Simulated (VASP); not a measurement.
# Which magnetic order does VSi2 take?, part 4 of 4

Aim: compare collinear orders of VSi2. The start is a cell from a database of measured crystal structures.

VASP 6.6.1, plane waves and PAW; the level of theory is named at each step.

Still holding for the runs below: The magnetic state follows from one typed start and may not be the lowest. The k-mesh is coarse for a metal. A U on the itinerant d states of such a compound is hard to justify; it moves the bands at the Fermi level and favours large moments.

So far. Step 5 (Magnetic order, start order AFM 3, signs +-+--+): The largest moment at the end is 1.22 μB, and the moments of the cell sum to 0.00 μB. Step 7 (No spin polarisation): Energy at zero smearing: -115.86251 eV.

### 9. Magnetic order, other settings: ISYM = 0

This step: PBEsol, DFT+U (V d 3 eV), spin-polarised, from parallel moments; plane waves and PAW (V, Si) (VASP 6.6.1).

The run is repeated with some settings moved, to see what they change.

INCAR

```
SYSTEM = VSi2
PREC = Normal
ENCUT = 350
EDIFF = 1E-05
NELM = 120
ISMEAR = 0
SIGMA = 0.05
LREAL = Auto
ALGO = Fast
GGA = PS
NBANDS = 73
ISPIN = 2
MAGMOM = 2 2 2 2 2 2 0 0 0 0 0 0 0 0 0 0 0 0
LDAU = .TRUE.
LDAUTYPE = 2
LDAUL = 2 -1
LDAUU = 3 0
LDAUJ = 0 0
LDAUPRINT = 1
LASPH = .TRUE.
LMAXMIX = 4
LORBIT = 11
LWAVE = .FALSE.
LCHARG = .FALSE.
KPAR = 2
ISYM = 0
```

POSCAR

```
VSi2
1.0
    9.1452000000      0.0000000000      0.0000000000
   -2.2863000000      3.9599877613      0.0000000000
    0.0000000000      0.0000000000      6.3744000000
V Si
6 12
Direct
    0.0000000000      0.5000000000      0.3333333333
    0.5000000000      0.5000000000      0.3333333333
    0.2500000000      0.5000000000      0.6666666667
    0.7500000000      0.5000000000      0.6666666667
    0.2500000000      0.0000000000      0.0000000000
    0.7500000000      0.0000000000      0.0000000000
    0.1626000000      0.1626000000      0.3333333333
    0.6626000000      0.1626000000      0.3333333333
    0.0813000000      0.8374000000      0.6666666667
    0.5813000000      0.8374000000      0.6666666667
    0.4187000000      0.6748000000      0.0000000000
    0.9187000000      0.6748000000      0.0000000000
    0.3374000000      0.8374000000      0.3333333333
    0.8374000000      0.8374000000      0.3333333333
    0.4187000000      0.1626000000      0.6666666667
    0.9187000000      0.1626000000      0.6666666667
    0.0813000000      0.3252000000      0.0000000000
    0.5813000000      0.3252000000      0.0000000000
```

KPOINTS

```
Automatic mesh
0
Gamma
4 4 3
0 0 0
```

PAW data sets: V and Si (PBE family, release 64).

Launch:

```
mpirun -np 2 vasp_std
```

The log of the run:

```text
[... set-up lines as in an earlier step ...]
 entering main loop
       N       E                     dE             d eps       ncg     rms          rms(c)
DAV:   1     0.441882003427E+03    0.44188E+03   -0.19237E+04  7592   0.764E+02
DAV:   2    -0.665338894487E+02   -0.50842E+03   -0.46739E+03  7592   0.234E+02
DAV:   3    -0.127192065650E+03   -0.60658E+02   -0.54660E+02  9782   0.792E+01
DAV:   4    -0.131149733948E+03   -0.39577E+01   -0.38594E+01 12616   0.243E+01
DAV:   5    -0.131225431284E+03   -0.75697E-01   -0.75523E-01 12240   0.392E+00    0.453E+01
RMM:   6    -0.121004416945E+03    0.10221E+02   -0.11435E+02  9099   0.552E+01    0.201E+01
RMM:   7    -0.116180579385E+03    0.48238E+01   -0.22724E+01  7630   0.279E+01    0.115E+01
RMM:   8    -0.116336440741E+03   -0.15586E+00   -0.10086E+01 11788   0.687E+00    0.447E+00
RMM:   9    -0.116232757480E+03    0.10368E+00   -0.75085E-01  9148   0.346E+00    0.428E+00
RMM:  10    -0.116045335512E+03    0.18742E+00   -0.32931E-01  9068   0.256E+00    0.157E+00
RMM:  11    -0.116056380249E+03   -0.11045E-01   -0.14805E-01 11237   0.117E+00    0.927E-01
RMM:  12    -0.116061065290E+03   -0.46850E-02   -0.22592E-02 10611   0.595E-01    0.931E-01
RMM:  13    -0.116060060472E+03    0.10048E-02   -0.93767E-03 10154   0.377E-01    0.469E-01
RMM:  14    -0.116060687464E+03   -0.62699E-03   -0.40260E-03 10091   0.287E-01    0.223E-01
RMM:  15    -0.116061077489E+03   -0.39002E-03   -0.24777E-03  9687   0.171E-01    0.221E-01
RMM:  16    -0.116060728773E+03    0.34872E-03   -0.86536E-04  9781   0.117E-01    0.773E-02
RMM:  17    -0.116060899010E+03   -0.17024E-03   -0.46285E-04 11365   0.606E-02    0.799E-02
RMM:  18    -0.116061017784E+03   -0.11877E-03   -0.14248E-04 10528   0.430E-02    0.526E-02
RMM:  19    -0.116061054113E+03   -0.36329E-04   -0.51100E-05  9106   0.256E-02    0.376E-02
RMM:  20    -0.116061112588E+03   -0.58475E-04   -0.10064E-04 10141   0.350E-02    0.193E-02
RMM:  21    -0.116061131909E+03   -0.19320E-04   -0.34529E-05  8136   0.225E-02    0.135E-02
RMM:  22    -0.116061136337E+03   -0.44286E-05   -0.14112E-05  6072   0.153E-02
   1 F= -.11606114E+03 E0= -.11605857E+03  d E =-.512981E-02  mag=     3.3653
```

Elapsed: 7.6 min, on 2 MPI ranks of AMD EPYC 7R43, shared host; peak memory 0.76 GiB; 15 min of CPU time.

OUTCAR, selected parts (step 9):

```text
   k-points           NKPTS =     26   k-points in BZ     NKDIM =     26   number of bands    NBANDS=     73

   NELECT =      78.0000    total number of electrons

atom =   1  type =  1  l = 2

 onsite density matrix

spin component  1

  0.4451 -0.0000 -0.0573 -0.0000  0.0027
 -0.0000  0.4868  0.0000 -0.0916 -0.0000
 -0.0573  0.0000  0.4544 -0.0000 -0.0331
 -0.0000 -0.0916 -0.0000  0.3810  0.0000
  0.0027 -0.0000 -0.0331  0.0000  0.4420

spin component  2

  0.3100  0.0000  0.0299 -0.0000 -0.0003
  0.0000  0.3151  0.0000 -0.0005  0.0000
  0.0299  0.0000  0.2908 -0.0000  0.0172
 -0.0000 -0.0005 -0.0000  0.3145 -0.0000
 -0.0003  0.0000  0.0172 -0.0000  0.3104

 occupancies and eigenvectors

  o =  0.2645  v =  0.0000  0.0000  0.0000  0.0000  0.0000 -0.5242  0.0000  0.7960 -0.0000 -0.3026      0.0000  0.0000  0.0000  0.0000  0.0000  0.0000  0.0000  0.0000  0.0000  0.0000
  o =  0.3106  v =  0.0000  0.0000  0.0000  0.0000  0.0000  0.5000 -0.0003  0.0000 -0.0012 -0.8660      0.0000  0.0000  0.0000  0.0000  0.0000  0.0000  0.0000  0.0000  0.0000  0.0000
  o =  0.3142  v =  0.0000  0.0000  0.0000  0.0000  0.0000  0.0007  0.5057  0.0001  0.8627 -0.0009      0.0000  0.0000  0.0000  0.0000  0.0000  0.0000  0.0000  0.0000  0.0000  0.0000
  o =  0.3154  v =  0.0000  0.0000  0.0000  0.0000  0.0000 -0.0003  0.8627 -0.0001 -0.5057  0.0002      0.0000  0.0000  0.0000  0.0000  0.0000  0.0000  0.0000  0.0000  0.0000  0.0000
  o =  0.3282  v =  0.0000  0.5000  0.0000  0.8660 -0.0001  0.0000  0.0000  0.0000  0.0000  0.0000      0.0000  0.0000  0.0000  0.0000  0.0000  0.0000  0.0000  0.0000  0.0000  0.0000
  o =  0.3361  v =  0.0000  0.0000  0.0000  0.0000  0.0000  0.6893  0.0001  0.6053 -0.0002  0.3980      0.0000  0.0000  0.0000  0.0000  0.0000  0.0000  0.0000  0.0000  0.0000  0.0000
  o =  0.3843  v = -0.6301  0.0000 -0.6860  0.0000 -0.3639  0.0000  0.0000  0.0000  0.0000  0.0000      0.0000  0.0000  0.0000  0.0000  0.0000  0.0000  0.0000  0.0000  0.0000  0.0000
  o =  0.4405  v =  0.5001 -0.0001  0.0001 -0.0000 -0.8660  0.0000  0.0000  0.0000  0.0000  0.0000      0.0000  0.0000  0.0000  0.0000  0.0000  0.0000  0.0000  0.0000  0.0000  0.0000
  o =  0.5168  v = -0.5941 -0.0003  0.7276  0.0002 -0.3430  0.0000  0.0000  0.0000  0.0000  0.0000      0.0000  0.0000  0.0000  0.0000  0.0000  0.0000  0.0000  0.0000  0.0000  0.0000
  o =  0.5396  v = -0.0002  0.8660  0.0003 -0.5000 -0.0002  0.0000  0.0000  0.0000  0.0000  0.0000      0.0000  0.0000  0.0000  0.0000  0.0000  0.0000  0.0000  0.0000  0.0000  0.0000

atom =   2  type =  1  l = 2

 onsite density matrix

spin component  1

  0.4451  0.0000 -0.0573  0.0000  0.0026
  0.0000  0.4868 -0.0000 -0.0916  0.0000
 -0.0573 -0.0000  0.4545  0.0000 -0.0331
  0.0000 -0.0916  0.0000  0.3811 -0.0000
  0.0026  0.0000 -0.0331 -0.0000  0.4421

spin component  2

  0.3100 -0.0000  0.0299  0.0000 -0.0003
 -0.0000  0.3151 -0.0000 -0.0005 -0.0000
  0.0299 -0.0000  0.2907  0.0000  0.0172
  0.0000 -0.0005  0.0000  0.3145  0.0000
 -0.0003 -0.0000  0.0172  0.0000  0.3104

 occupancies and eigenvectors

  o =  0.2645  v =  0.0000  0.0000  0.0000  0.0000  0.0000 -0.5242 -0.0000  0.7960  0.0000 -0.3027      0.0000  0.0000  0.0000  0.0000  0.0000  0.0000  0.0000  0.0000  0.0000  0.0000
  o =  0.3105  v =  0.0000  0.0000  0.0000  0.0000  0.0000  0.5000  0.0002  0.0000  0.0011 -0.8660      0.0000  0.0000  0.0000  0.0000  0.0000  0.0000  0.0000  0.0000  0.0000  0.0000
  o =  0.3142  v =  0.0000  0.0000  0.0000  0.0000  0.0000 -0.0006  0.5057 -0.0000  0.8627  0.0008      0.0000  0.0000  0.0000  0.0000  0.0000  0.0000  0.0000  0.0000  0.0000  0.0000
  o =  0.3154  v =  0.0000  0.0000  0.0000  0.0000  0.0000 -0.0003 -0.8627 -0.0002  0.5057  0.0003      0.0000  0.0000  0.0000  0.0000  0.0000  0.0000  0.0000  0.0000  0.0000  0.0000
  o =  0.3282  v = -0.0000  0.5000 -0.0000  0.8660  0.0001  0.0000  0.0000  0.0000  0.0000  0.0000      0.0000  0.0000  0.0000  0.0000  0.0000  0.0000  0.0000  0.0000  0.0000  0.0000
[...]
o =  0.5016  v = -0.1998 -0.0000  0.6806  0.0000  0.7049  0.0000  0.0000  0.0000  0.0000  0.0000      0.0000  0.0000  0.0000  0.0000  0.0000  0.0000  0.0000  0.0000  0.0000  0.0000
  o =  0.5415  v =  0.0000 -0.0027  0.0000 -1.0000  0.0000  0.0000  0.0000  0.0000  0.0000  0.0000      0.0000  0.0000  0.0000  0.0000  0.0000  0.0000  0.0000  0.0000  0.0000  0.0000

 E-fermi :   9.8946

 spin component 1
 k-point     1 :       0.0000    0.0000    0.0000
  band No.  band energies     occupation
    ...
     38       9.1086      1.00000
     39       9.3327      1.00000
     40       9.5582      1.00000
     41       9.8356      0.95248
     42       9.8897      0.55535
     43      10.9435      0.00000
     44      11.1763      0.00000
     45      11.1851      0.00000
     46      11.8962      0.00000
     47      12.0093      0.00000
    ...

 k-point     2 :       0.2500    0.0000    0.0000
  band No.  band energies     occupation
    ...
     38       8.9946      1.00000
     39       9.2379      1.00000
     40       9.3130      1.00000
     41       9.5846      1.00000
     42       9.7947      0.99764
     43      11.0333      0.00000
     44      11.2070      0.00000
     45      11.3132      0.00000
     46      11.6428      0.00000
     47      11.6921      0.00000
    ...

  Total       -2.7713386     -2.6921578     -0.4211934     -0.0562441     -0.0000230      0.0000006
  in kB      -19.2341860    -18.6846401     -2.9232485     -0.3903564     -0.0001595      0.0000043
  external PRESSURE =     -13.6140249 kB  Pullay stress =       0.0000000 kB

 POSITION                                       TOTAL-FORCE (eV/Angst)
 -----------------------------------------------------------------------------------
     -1.14315      1.97999      2.12480         0.000056     -0.000010      0.000118
      3.42945      1.97999      2.12480        -0.000052      0.000009      0.000124
      1.14315      1.97999      4.24960        -0.000194     -0.000117      0.048045
      5.71575      1.97999      4.24960         0.000190      0.000122      0.048080
      2.28630      0.00000      0.00000        -0.000195     -0.000110     -0.048272
      6.85890      0.00000      0.00000         0.000205      0.000112     -0.048154
      1.11526      0.64389      2.12480         0.079191      0.040084      0.000518
      5.68786      0.64389      2.12480         0.080051      0.040202     -0.000081
     -1.17104      3.31609      4.24960         0.087474     -0.050837     -0.000252
      3.40156      3.31609      4.24960         0.087270     -0.050643      0.000552
      2.28630      2.67220      0.00000         0.001779     -0.096011     -0.000793
      6.85890      2.67220      0.00000         0.001890     -0.096241      0.000082
      1.17104      3.31609      2.12480        -0.079897     -0.040490      0.000514
      5.74364      3.31609      2.12480        -0.079352     -0.039801     -0.000079
      3.45734      0.64389      4.24960        -0.087503      0.050506      0.000344
      8.02994      0.64389      4.24960        -0.087240      0.050977     -0.000037
     -0.00000      1.28779      0.00000        -0.002083      0.096145     -0.000204
      4.57260      1.28779      0.00000        -0.001589      0.096103     -0.000507
 -----------------------------------------------------------------------------------
    total drift:                                0.000013      0.000019     -0.000813

  FREE ENERGIE OF THE ION-ELECTRON SYSTEM (eV)
  ---------------------------------------------------
  free  energy   TOTEN  =      -116.0611363372 eV

  energy  without entropy=     -116.0560065257  energy(sigma->0) =     -116.05857143

 magnetization (x)
# of ion       s       p       d       tot
------------------------------------------
    1        0.002   0.002   0.666   0.670
    2        0.002   0.002   0.666   0.671
    3        0.002   0.003   0.672   0.676
    4        0.002   0.003   0.672   0.677
    5        0.002   0.003   0.671   0.676
    6        0.002   0.003   0.672   0.676
    7       -0.013  -0.025   0.000  -0.038
    8       -0.013  -0.025   0.000  -0.038
    9       -0.013  -0.024   0.000  -0.037
   10       -0.013  -0.024   0.000  -0.037
   11       -0.013  -0.024   0.000  -0.037
   12       -0.013  -0.024   0.000  -0.037
   13       -0.013  -0.025   0.000  -0.038
   14       -0.013  -0.025   0.000  -0.038
   15       -0.013  -0.024   0.000  -0.037
   16       -0.013  -0.024   0.000  -0.037
   17       -0.013  -0.024   0.000  -0.037
   18       -0.013  -0.024   0.000  -0.037
--------------------------------------------------
tot         -0.148  -0.276   4.019   3.595

[... 4 parts as in an earlier step ...]

[... 14 further parts left out ...]
```

ISYM = 0 switches symmetry off, which costs time and should not change a single point.

Numbers from this step:

```
electronic cycles                                 : 22
free energy (TOTEN)                               : -116.0611 eV
energy at zero smearing                           : -116.0586 eV
Fermi energy                                      : 9.895 eV
moment of the cell, from the last line of the log : 3.365 μB
```

Spin moment in the PAW sphere by atom:

| atom | spin moment in the PAW sphere (μB) |
| --- | --- |
| V1 | 0.670 |
| V2 | 0.671 |
| V3 | 0.676 |
| V4 | 0.677 |
| V5 | 0.676 |
| V6 | 0.676 |
| Si7 | -0.038 |
| Si8 | -0.038 |
| Si9 | -0.037 |
| Si10 | -0.037 |
| Si11 | -0.037 |
| Si12 | -0.037 |
| Si13 | -0.038 |
| Si14 | -0.038 |
| Si15 | -0.037 |
| Si16 | -0.037 |
| Si17 | -0.037 |
| Si18 | -0.037 |

Force by atom:

| atom | x (eV/Å) | y (eV/Å) | z (eV/Å) | size |
| --- | --- | --- | --- | --- |
| V1 | 0.000 | 0.000 | 0.000 | 0.000 |
| V2 | 0.000 | 0.000 | 0.000 | 0.000 |
| V3 | 0.000 | 0.000 | 0.048 | 0.048 |
| V4 | 0.000 | 0.000 | 0.048 | 0.048 |
| V5 | 0.000 | 0.000 | -0.048 | 0.048 |
| V6 | 0.000 | 0.000 | -0.048 | 0.048 |
| Si7 | 0.079 | 0.040 | 0.001 | 0.089 |
| Si8 | 0.080 | 0.040 | 0.000 | 0.090 |
| Si9 | 0.087 | -0.051 | 0.000 | 0.101 |
| Si10 | 0.087 | -0.051 | 0.001 | 0.101 |
| Si11 | 0.002 | -0.096 | -0.001 | 0.096 |
| Si12 | 0.002 | -0.096 | 0.000 | 0.096 |
| Si13 | -0.080 | -0.040 | 0.001 | 0.090 |
| Si14 | -0.079 | -0.040 | 0.000 | 0.089 |
| Si15 | -0.088 | 0.051 | 0.000 | 0.101 |
| Si16 | -0.087 | 0.051 | 0.000 | 0.101 |
| Si17 | -0.002 | 0.096 | 0.000 | 0.096 |
| Si18 | -0.002 | 0.096 | -0.001 | 0.096 |

Settings moved on purpose: ISYM = 0.

Against the run that it repeats, EDIFF, NBANDS, ALGO and AMIX also differ.

The two runs compared:

| quantity | this run | the run it repeats | difference |
| --- | --- | --- | --- |
| energy at zero smearing (eV) | -116.06 | -116.06 | 5.3e-5 |
| free energy (TOTEN) (eV) | -116.06 | -116.06 | 4.2e-6 |
| Fermi energy (eV) | 9.8946 | 9.8945 | 1.0e-4 |
| moment of the cell, from the last line of the log (μB) | 3.3653 | 3.3629 | 0.00240 |

The energy stays within 0.1 meV an atom.

### 10. Summary of results

| Property | Result |
| --- | --- |
| mean moment in the lowest run | 0.673 μB |
| nearest-neighbour exchange | 9.71 meV |

What this shows: The lowest run started as fm and holds 0.67 μB on average over the atoms that were given a moment; the next state, from afm 3, lies 22.5 meV a magnetic atom higher. The runs hold very different moments, so the differences mix spin states with orders. It ends with the signs ++++++ and a net moment of 3.36 μB a cell: all moments parallel. The starts afm 3 ended with other signs than typed, or lost moments. The fit has as many unknowns as energies, so it is exact by construction and farther shells are lumped into these constants. On this k mesh the moments and energy differences of a metal are not converged, and no denser mesh was tried, so the order found is tentative. Only these collinear orders were tried, and their comparison leaves spin-orbit coupling out.

[Lines on the potential files, build, host, timing and source positions are cut from VASP's logs without a mark.]

[Logs are printed without paths, hosts, clocks, repeated set-up lines and the standing remarks that a program may print on its own settings, such as how far it seeks lower states.]

[Hosts, paths, dates, database ids (printed as entryN), source tags and the programs' standing remarks are cut or masked in the printed files.]

[Runs that stopped without an error message from VASP are left out.]

[In band tables of VASP the shares of atoms and orbitals are scaled to a sum of 1 inside the atoms' spheres.]
